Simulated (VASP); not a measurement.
# Os4Ru3 in VASP: settings compared

Aim: see how the results for Os4Ru3 move with the level of theory and the settings. Levels: revPBE+D2, revPBE+D3. Tasks: relaxation of the atoms.

All numbers are computed with VASP 6.6.1; they aren't measurements. Logs are shortened: lines on timing, memory, paths and dates and some standing lists are left out, and cuts for length are marked.

**1. Starting point**

The cell holds a slab with vacuum, 7 atoms: a = 2.727 Å, b = 2.727 Å, c = 27.901 Å, α = 90.00°, β = 90.00°, γ = 120.00°.

**2. Relaxation of the atoms, revPBE+D2**

INCAR reads:

```
  PREC = Accurate
  ENCUT = 520
  EDIFF = 1E-7
  ISMEAR = -1
  SIGMA = 0.05
  LREAL = False
  LASPH = True
  NELM = 100
  ALGO = Normal
  ISIF = 2
  LWAVE = False
  LCHARG = False
  LDIPOL = True
  IDIPOL = 3
  DIPOL = 0.5 0.5 0.500
  GGA = RE
  IVDW = 1
  IBRION = 2
  NSW = 60
  EDIFFG = -0.01
```

KPOINTS reads:

```
regular mesh
0
Gamma
  8 8 1
```

POSCAR reads:

```
Os4Ru3
1.0
    2.7270104592      0.0000000000      0.0000000000
   -1.3635052296      2.3616603341      0.0000000000
    0.0000000000      0.0000000000     27.9009601800
Os Ru
4 3
Selective dynamics
Direct
    0.6666666700      0.3333333400      0.2688079533  F F F
    0.6666666700      0.3333333400      0.4229359844  F F F
    0.6666666700      0.3333333400      0.5770640156  T T T
    0.6666666700      0.3333333400      0.7311920467  T T T
    0.3333333300      0.6666666600      0.3458719688  F F F
    0.3333333300      0.6666666600      0.5000000000  T T T
    0.3333333300      0.6666666600      0.6541280312  T T T
```

Potentials or basis: VASP PAW PBE potentials, release 64 (Os, Ru_pv).

Started as:

```bash
> cat potpaw_PBE.64/Os/POTCAR potpaw_PBE.64/Ru_pv/POTCAR > POTCAR
> mpirun -np 1 vasp_std > vasp.out
```

OUTCAR:

```text
PREC = Accurate
   ENCUT = 520
   EDIFF = 1E-7
   ISMEAR = -1
   LREAL = False
   LASPH = True
   NELM = 100
   ISIF = 2
   GGA = RE
   IVDW = 1
   IBRION = 2
   NSW = 60
   EDIFFG = -0.01
  IVDW =   1

 ion  position               nearest neighbor table
   1  0.667  0.333  0.269-   5 2.66   5 2.66   5 2.66
   2  0.667  0.333  0.423-   5 2.66   6 2.66   5 2.66   6 2.66   5 2.66   6 2.66
   3  0.667  0.333  0.577-   6 2.66   7 2.66   6 2.66   7 2.66   6 2.66   7 2.66
   4  0.667  0.333  0.731-   7 2.66   7 2.66   7 2.66
   5  0.333  0.667  0.346-   1 2.66   1 2.66   2 2.66   2 2.66   1 2.66   2 2.66
   6  0.333  0.667  0.500-   2 2.66   3 2.66   2 2.66   3 2.66   2 2.66   3 2.66
   7  0.333  0.667  0.654-   4 2.66   4 2.66   3 2.66   3 2.66   4 2.66   3 2.66

  LATTYP: Found a hexagonal cell.
 ALAT       =     2.7270104592
 C/A-ratio  =    10.2313359620

  Lattice vectors:

 A1 = (   2.7270104592,   0.0000000000,   0.0000000000)
 A2 = (  -1.3635052296,   2.3616603341,   0.0000000000)
 A3 = (   0.0000000000,   0.0000000000,  27.9009601800)

Analysis of symmetry for initial positions (statically):
=====================================================================
 Subroutine PRICEL returns:
 Original cell was already a primitive cell.

 Routine SETGRP: Setting up the symmetry group for a
 hexagonal supercell.

 Subroutine GETGRP returns: Found 12 space group operations
 (whereof 12 operations were pure point group operations)
 out of a pool of 24 trial point group operations.

The static configuration has the point symmetry D_3h.

Analysis of symmetry for dynamics (positions and initial velocities):
=====================================================================
 Subroutine PRICEL returns:
 Original cell was already a primitive cell.

 Routine SETGRP: Setting up the symmetry group for a
 hexagonal supercell.

 Subroutine GETGRP returns: Found 12 space group operations
 (whereof 12 operations were pure point group operations)
 out of a pool of 24 trial point group operations.

The dynamic configuration has the point symmetry D_3h.

Analysis of constrained symmetry for selective dynamics:
=====================================================================
 Subroutine PRICEL returns:
 Original cell was already a primitive cell.

 Routine SETGRP: Setting up the symmetry group for a
 hexagonal supercell.

 Subroutine GETGRP returns: Found  6 space group operations
 (whereof  6 operations were pure point group operations)
 out of a pool of 24 trial point group operations.

The constrained configuration has the point symmetry C_3v.

 Subroutine INISYM returns: Found  6 space group operations
 (whereof  6 operations are pure point group operations),
 and found     1 'primitive' translations

----------------------------------------------------------------------------------------

                                     Primitive cell

  volume of cell :     179.6898

  direct lattice vectors                    reciprocal lattice vectors
     2.727010459  0.000000000  0.000000000     0.366701931  0.211715458  0.000000000
    -1.363505230  2.361660334  0.000000000     0.000000000  0.423430917  0.000000000
     0.000000000  0.000000000 27.900960180     0.000000000  0.000000000  0.035841060

  length of vectors
     2.727010459  2.727010459 27.900960180     0.423430917  0.423430917  0.035841060

  position of ions in fractional coordinates (direct lattice)
     0.666666670  0.333333340  0.268807953
     0.666666670  0.333333340  0.422935984
     0.666666670  0.333333340  0.577064016
     0.666666670  0.333333340  0.731192047
     0.333333330  0.666666660  0.345871969
     0.333333330  0.666666660  0.500000000
     0.333333330  0.666666660  0.654128031

  ion indices of the primitive-cell ions
   primitive index   ion index
                 1           1
                 2           2
                 3           3
                 4           4
                 5           5
                 6           6
                 7           7

----------------------------------------------------------------------------------------

 KPOINTS: regular mesh

Automatic generation of k-mesh.
 Grid dimensions read from file:
 generate k-points for:    8    8    1

 Generating k-lattice:

  Cartesian coordinates                     Fractional coordinates (reciprocal lattice)
     0.045837741  0.026464432  0.000000000     0.125000000 -0.000000000  0.000000000
     0.000000000  0.052928865  0.000000000     0.000000000  0.125000000  0.000000000
     0.000000000  0.000000000  0.035841060     0.000000000  0.000000000  1.000000000

  Length of vectors
     0.052928865  0.052928865  0.035841060

  Shift w.r.t. Gamma in fractional coordinates (k-lattice)
     0.000000000  0.000000000  0.000000000

 Subroutine IBZKPT returns following result:
 ===========================================

 Found     10 irreducible k-points:

 Following reciprocal coordinates:
            Coordinates               Weight
  0.000000  0.000000  0.000000      1.000000
  0.125000  0.000000  0.000000      6.000000
  0.250000  0.000000  0.000000      6.000000
  0.375000  0.000000  0.000000      6.000000
  0.500000  0.000000  0.000000      3.000000
  0.125000  0.125000  0.000000      6.000000
  0.250000  0.125000  0.000000     12.000000
  0.375000  0.125000  0.000000     12.000000
  0.250000  0.250000  0.000000      6.000000
  0.375000  0.250000  0.000000      6.000000
   k-points           NKPTS =     10   k-points in BZ     NKDIM =     10   number of bands    NBANDS=     44
   number of dos      NEDOS =    301   number of ions     NIONS =      7
   total plane-waves  NPLWV =  84000
   dimension x,y,z NGX =    20 NGY =   20 NGZ =  210
   dimension x,y,z NGXF=    40 NGYF=   40 NGZF=  420
   ions per type =               4   3
   NGX,Y,Z   is equivalent  to a cutoff of  12.19, 12.19, 12.51 a.u.
   NGXF,Y,Z  is equivalent  to a cutoff of  24.39, 24.39, 25.03 a.u.
 SYSTEM =  unknown system
   PREC   = accura    normal or accurate (medium, high low for compatibility)
   ISTART =      0    job   : 0-new  1-cont  2-samecut
   ICHARG =      2    charge: 1-file 2-atom 10-const
   ISPIN  =      1    spin polarized calculation?
   LNONCOLLINEAR =      F non collinear calculations
   LSORBIT =      F    spin-orbit coupling
   LASPH  =      T    aspherical Exc in radial PAW
   ENCUT  =  520.0 eV  38.22 Ry    6.18 a.u.   5.07  5.07 51.88*2*pi/ulx,y,z
   NELM   =    100;   NELMIN=  2; NELMDL= -5     # of ELM steps
   EDIFF  = 0.1E-06   stopping-criterion for ELM
   LREAL  =      F    real-space projection
   EDIFFG = -.1E-01   stopping-criterion for IOM
   NSW    =     60    number of steps for IOM
   IBRION =      2    ionic relax: 0-MD 1-quasi-New 2-CG
   NFREE  =      1    steps in history (QN), initial steepest desc. (CG)
   ISIF   =      2    stress and relaxation
   ISYM   =      2    0-nonsym 1-usesym 2-fastsym
   POTIM  = 0.5000    time-step for ionic-motion
   TEBEG  =    0.0;   TEEND  =   0.0 temperature during run
   PSTRESS=    0.0 pullay stress
   NELECT =      74.0000    total number of electrons
   NUPDOWN=      -1.0000    fix difference up-down
   EMIN   =  10.00;   EMAX   =-10.00  energy-range for DOS
   EFERMI =   0.00;   METHOD = LEGACY
   ISMEAR =    -1;   SIGMA  =   0.05  broadening in eV -4-tet -1-fermi 0-gaus
   EFERMI_NEDOS =   21; number of points for ismear=-14 and -15
   IALGO  =     38    algorithm
   IMIX   =      4    mixing-type and parameters
     AMIX     =   0.40;   BMIX     =  1.00
     AMIX_MAG =   1.60;   BMIX_MAG =  1.00
  volume/ion in A,a.u.               =      25.67       173.23
  Fermi-wavevector in a.u.,A,eV,Ry     =   1.217992  2.301670 20.184289  1.483503
  Thomas-Fermi vector in A             =   2.353293
   LORBIT       =      0    0 simple, 1 ext, 2 COOP (PROOUT), +10 PAW based schemes
   GGA     = RE    functional components
   LHFCALC =     F    Hartree Fock is set to
   AEXX    =    0.0000 exact exchange contribution
   IVDW    =     1    specifies the selected vdW correction
   LEPSILON=     F    determine dielectric tensor
   LRPA    =     F    only Hartree local field effects (RPA)
 conjugate gradient relaxation of ions
 non-spin polarized calculation
  energy-cutoff  :      520.00
  volume of cell :      179.69
 maximum number of plane-waves:      4877
   NGX = 11   NGY = 11   NGZ =103

--------------------------------------- Ionic step        1  -------------------------------------------

 number of electron      74.0000006 magnetization

 Free energy of the ion-electron system (eV)
  ---------------------------------------------------
  ext. energy  EPLUGINS =         0.00000000
  ---------------------------------------------------
  free energy    TOTEN  =       -66.88379438 eV

  energy without entropy =      -66.82061226  energy(sigma->0) =      -66.85220332

------------------------ aborting loop because EDIFF is reached ----------------------------------------

  DFT-D2 method for vdW energy calculation

  Number of pair interactions contributing to vdW energy:   81513

  Edisp (eV):  -12.43996

  FORCE on cell =-STRESS in cart. coord.  units (eV):
  Direction    XX          YY          ZZ          XY          YZ          ZX
  --------------------------------------------------------------------------------------
  -------------------------------------------------------------------------------------
  Total     -19.42375   -19.42375   -16.56906     0.00000     0.00000     0.00000
  in kB    -173.18896  -173.18896  -147.73554     0.00000     0.00000     0.00000
  external pressure =     -164.70 kB  Pullay stress =        0.00 kB
[... 116 lines left out ...]
  FREE ENERGIE OF THE ION-ELECTRON SYSTEM (eV)
  ---------------------------------------------------
  free  energy   TOTEN  =       -79.4151394064 eV

  energy  without entropy=      -79.3525239821  energy(sigma->0) =      -79.38383169

 dipolmoment           0.000000      0.000000      0.000816 electrons x Angstroem

[... ionic steps 4 to 18 ...]

--------------------------------------- Ionic step       19  -------------------------------------------

 number of electron      74.0000006 magnetization

------------------------ aborting loop because EDIFF is reached ----------------------------------------

 vacuum level on the upper side and lower side of the slab       (xc-potential included)        -0.180        -0.041

  DFT-D2 method for vdW energy calculation

  Number of pair interactions contributing to vdW energy:   81474

  Edisp (eV):  -12.95461

  FORCE on cell =-STRESS in cart. coord.  units (eV):
  Direction    XX          YY          ZZ          XY          YZ          ZX
  --------------------------------------------------------------------------------------
  -------------------------------------------------------------------------------------
  Total     -16.41517   -16.41517    -5.81306     0.00000    -0.00000     0.00000
  in kB    -146.36344  -146.36344   -51.83133     0.00000    -0.00000     0.00000
  external pressure =     -114.85 kB  Pullay stress =        0.00 kB
[... 73 lines left out ...]
  energy  without entropy=      -79.5077614311  energy(sigma->0) =      -79.53796431

--------------------------------------- Ionic step       21  -------------------------------------------

 number of electron      74.0000006 magnetization

 dipolmoment           0.000000      0.000000     -0.004811 electrons x Angstroem

 Free energy of the ion-electron system (eV)
  ---------------------------------------------------
  ext. energy  EPLUGINS =         0.00000000
  ---------------------------------------------------
  free energy    TOTEN  =       -66.61529688 eV

  energy without entropy =      -66.55489777  energy(sigma->0) =      -66.58509733

 E-fermi :   3.4763     XC(G=0):  -8.2252

 val. band max:        3.4652223778   @ k =   0.3750   0.1250   0.0000
 cond. band min:       3.5244018721   @ k =   0.2500   0.1250   0.0000
 fundamental gap:      0.0591794944
 Fermi energy:         3.4762530289

 k-point     1 :       0.0000    0.0000    0.0000
  band No.  band energies     occupation
      1     -39.9947      2.00000
      2     -39.8227      2.00000
      3     -39.7862      2.00000
      4     -39.4862      2.00000
      5     -39.4862      2.00000
      6     -39.3370      2.00000
[... 459 lines left out ...]
     43       5.3029      0.00000
     44       5.3166      0.00000

------------------------ aborting loop because EDIFF is reached ----------------------------------------

 vacuum level on the upper side and lower side of the slab       (xc-potential included)        -0.097         0.045

  DFT-D2 method for vdW energy calculation

  Number of pair interactions contributing to vdW energy:   81474

  Edisp (eV):  -12.95288

  FORCE on cell =-STRESS in cart. coord.  units (eV):
  Direction    XX          YY          ZZ          XY          YZ          ZX
  --------------------------------------------------------------------------------------
  -------------------------------------------------------------------------------------
  Total     -16.41740   -16.41740    -5.84110     0.00000     0.00000     0.00000
  in kB    -146.38334  -146.38334   -52.08126     0.00000     0.00000     0.00000
  external pressure =     -114.95 kB  Pullay stress =        0.00 kB
[... 22 lines left out ...]
  FREE ENERGIE OF THE ION-ELECTRON SYSTEM (eV)
  ---------------------------------------------------
  free  energy   TOTEN  =       -79.5681720410 eV

  energy  without entropy=      -79.5077729330  energy(sigma->0) =      -79.53797249

 reached required accuracy - stopping structural energy minimisation

 vacuum level on the upper side and lower side of the slab         8.577         8.725
```

Wall time 35 min (1 thread of Intel Xeon Platinum 8488C (Sapphire Rapids), shared host); peak memory 0.31 GiB.

Results:

| Property | Result |
| --- | --- |
| Free energy | -79.5682 eV |
| Energy gained by relaxing | 34.9 meV/atom |
| Ionic steps | 21 |
| Band gap on the k mesh | none (metal or under the smearing width) |
| Dispersion energy per atom | -1.850 eV |

Step by step:
| step | energy change (eV) | largest force (eV/Å) | pressure (GPa) |
| --- | --- | --- | --- |
| 1 | 0.0000 | 1.6482 | -16.47 |
| 2 | -0.0895 | 1.6347 | -15.35 |
| 3 | -0.0914 | 1.6329 | -15.13 |
| 4 | -0.1289 | 1.6289 | -14.64 |
| 5 | -0.1458 | 1.6260 | -13.94 |
| 6 | -0.1762 | 1.6393 | -13.52 |
| 7 | -0.2055 | 1.6682 | -12.42 |
| 8 | -0.2284 | 1.6520 | -12.07 |
| 9 | -0.2433 | 1.6250 | -11.46 |
| 10 | -0.2433 | 1.6239 | -11.44 |
| 11 | -0.2441 | 1.6201 | -11.34 |
| 12 | -0.2443 | 1.6214 | -11.37 |
| 13 | -0.2443 | 1.6201 | -11.39 |
| 14 | -0.2443 | 1.6193 | -11.40 |
| 15 | -0.2443 | 1.6196 | -11.40 |
| 16 | -0.2444 | 1.6199 | -11.42 |
| 17 | -0.2444 | 1.6201 | -11.43 |
| 18 | -0.2444 | 1.6202 | -11.44 |
| 19 | -0.2444 | 1.6206 | -11.49 |
| 20 | -0.2444 | 1.6205 | -11.49 |
| 21 | -0.2444 | 1.6204 | -11.49 |

Final structure:
```
CELL_PARAMETERS angstrom
2.72701 0.00000 0.00000
-1.36351 2.36166 0.00000
0.00000 0.00000 27.90096
ATOMIC_POSITIONS crystal
Os 0.66667 0.33333 0.26881
Os 0.66667 0.33333 0.42294
Os 0.66667 0.33333 0.57160
Os 0.66667 0.33333 0.71839
Ru 0.33333 0.66667 0.34587
Ru 0.33333 0.66667 0.49692
Ru 0.33333 0.66667 0.64609
```

Levels at points of the mesh, in eV from the Fermi level:
| k point | band 32 | band 33 | band 34 | band 35 | band 36 | band 37 | band 38 | band 39 | band 40 | band 41 |
| --- | --- | --- | --- | --- | --- | --- | --- | --- | --- | --- |
| (0.00, 0.00, 0.00) | -2.28 | -2.09 | -2.04 | -2.04 | -1.36 | -1.36 | -0.80 | -0.65 | -0.65 | 0.06 |
| (0.50, 0.00, 0.00) | -0.20 | 0.30 | 0.76 | 1.11 | 1.28 | 1.41 | 1.50 | 1.54 | 1.82 | 2.25 |

Caveat: atom-pairwise D2, TS and ULG terms overbind metals; the PAW data sets were made with another functional, which shifts forces and pressure a little. Spin-orbit coupling is left out, which matters for the levels of Os.

**3. Relaxation of the atoms, revPBE+D3**

Changes to INCAR since step 2:

```diff
@@ -16,3 +16,3 @@
   GGA = RE
-  IVDW = 1
+  IVDW = 11
   IBRION = 2
```

KPOINTS is that of step 2.

POSCAR is that of step 2.

Potentials or basis: VASP PAW PBE potentials, release 64 (Os, Ru_pv).

Started as:

```bash
> cat potpaw_PBE.64/Os/POTCAR potpaw_PBE.64/Ru_pv/POTCAR > POTCAR
> mpirun -np 1 vasp_std > vasp.out
```

Wall time 21 min (1 thread of Intel Xeon Platinum 8488C (Sapphire Rapids), shared host); peak memory 0.34 GiB.

The run converged. Its results:

| Item | Value |
| --- | --- |
| Free energy | -73.0039 eV |
| Energy gained by relaxing | 5.2 meV/atom |
| Ionic steps | 14 |
| Band gap on the k mesh | none (metal or under the smearing width) |
| Dispersion energy per atom | -0.876 eV |

The path:
| step | energy change (eV) | largest force (eV/Å) | pressure (GPa) |
| --- | --- | --- | --- |
| 1 | 0.0000 | 0.8486 | -7.35 |
| 2 | -0.0267 | 0.8377 | -6.75 |
| 3 | -0.0267 | 0.8376 | -6.75 |
| 4 | -0.0299 | 0.8354 | -6.61 |
| 5 | -0.0304 | 0.8342 | -6.53 |
| 6 | -0.0319 | 0.8393 | -6.43 |
| 7 | -0.0326 | 0.8465 | -6.29 |
| 8 | -0.0337 | 0.8446 | -6.20 |
| 9 | -0.0358 | 0.8392 | -5.96 |
| 10 | -0.0343 | 0.8277 | -5.47 |
| 11 | -0.0361 | 0.8358 | -5.82 |
| 12 | -0.0361 | 0.8357 | -5.81 |
| 13 | -0.0361 | 0.8350 | -5.81 |
| 14 | -0.0362 | 0.8352 | -5.82 |

Final structure:
```
Os Ru
1.0
     2.72701    0.00000    0.00000
    -1.36351    2.36166    0.00000
     0.00000    0.00000   27.90096
Os Ru
4 3
Direct
  0.66667 0.33333 0.26881
  0.66667 0.33333 0.42294
  0.66667 0.33333 0.57625
  0.66667 0.33333 0.72733
  0.33333 0.66667 0.34587
  0.33333 0.66667 0.49943
  0.33333 0.66667 0.65294
```

Levels at points of the mesh, in eV from the Fermi level:
```csv
k point,band 32,band 33,band 34,band 35,band 36,band 37,band 38,band 39,band 40,band 41
"(0.00, 0.00, 0.00)",-2.19,-2.14,-2.01,-2.01,-1.20,-1.20,-0.91,-0.60,-0.60,0.06
"(0.50, 0.00, 0.00)",-0.21,0.31,0.75,1.19,1.34,1.40,1.48,1.55,1.80,2.09
```

Caveat: the PAW data sets were made with another functional, which shifts forces and pressure a little. Spin-orbit coupling is left out, which matters for the levels of Os.
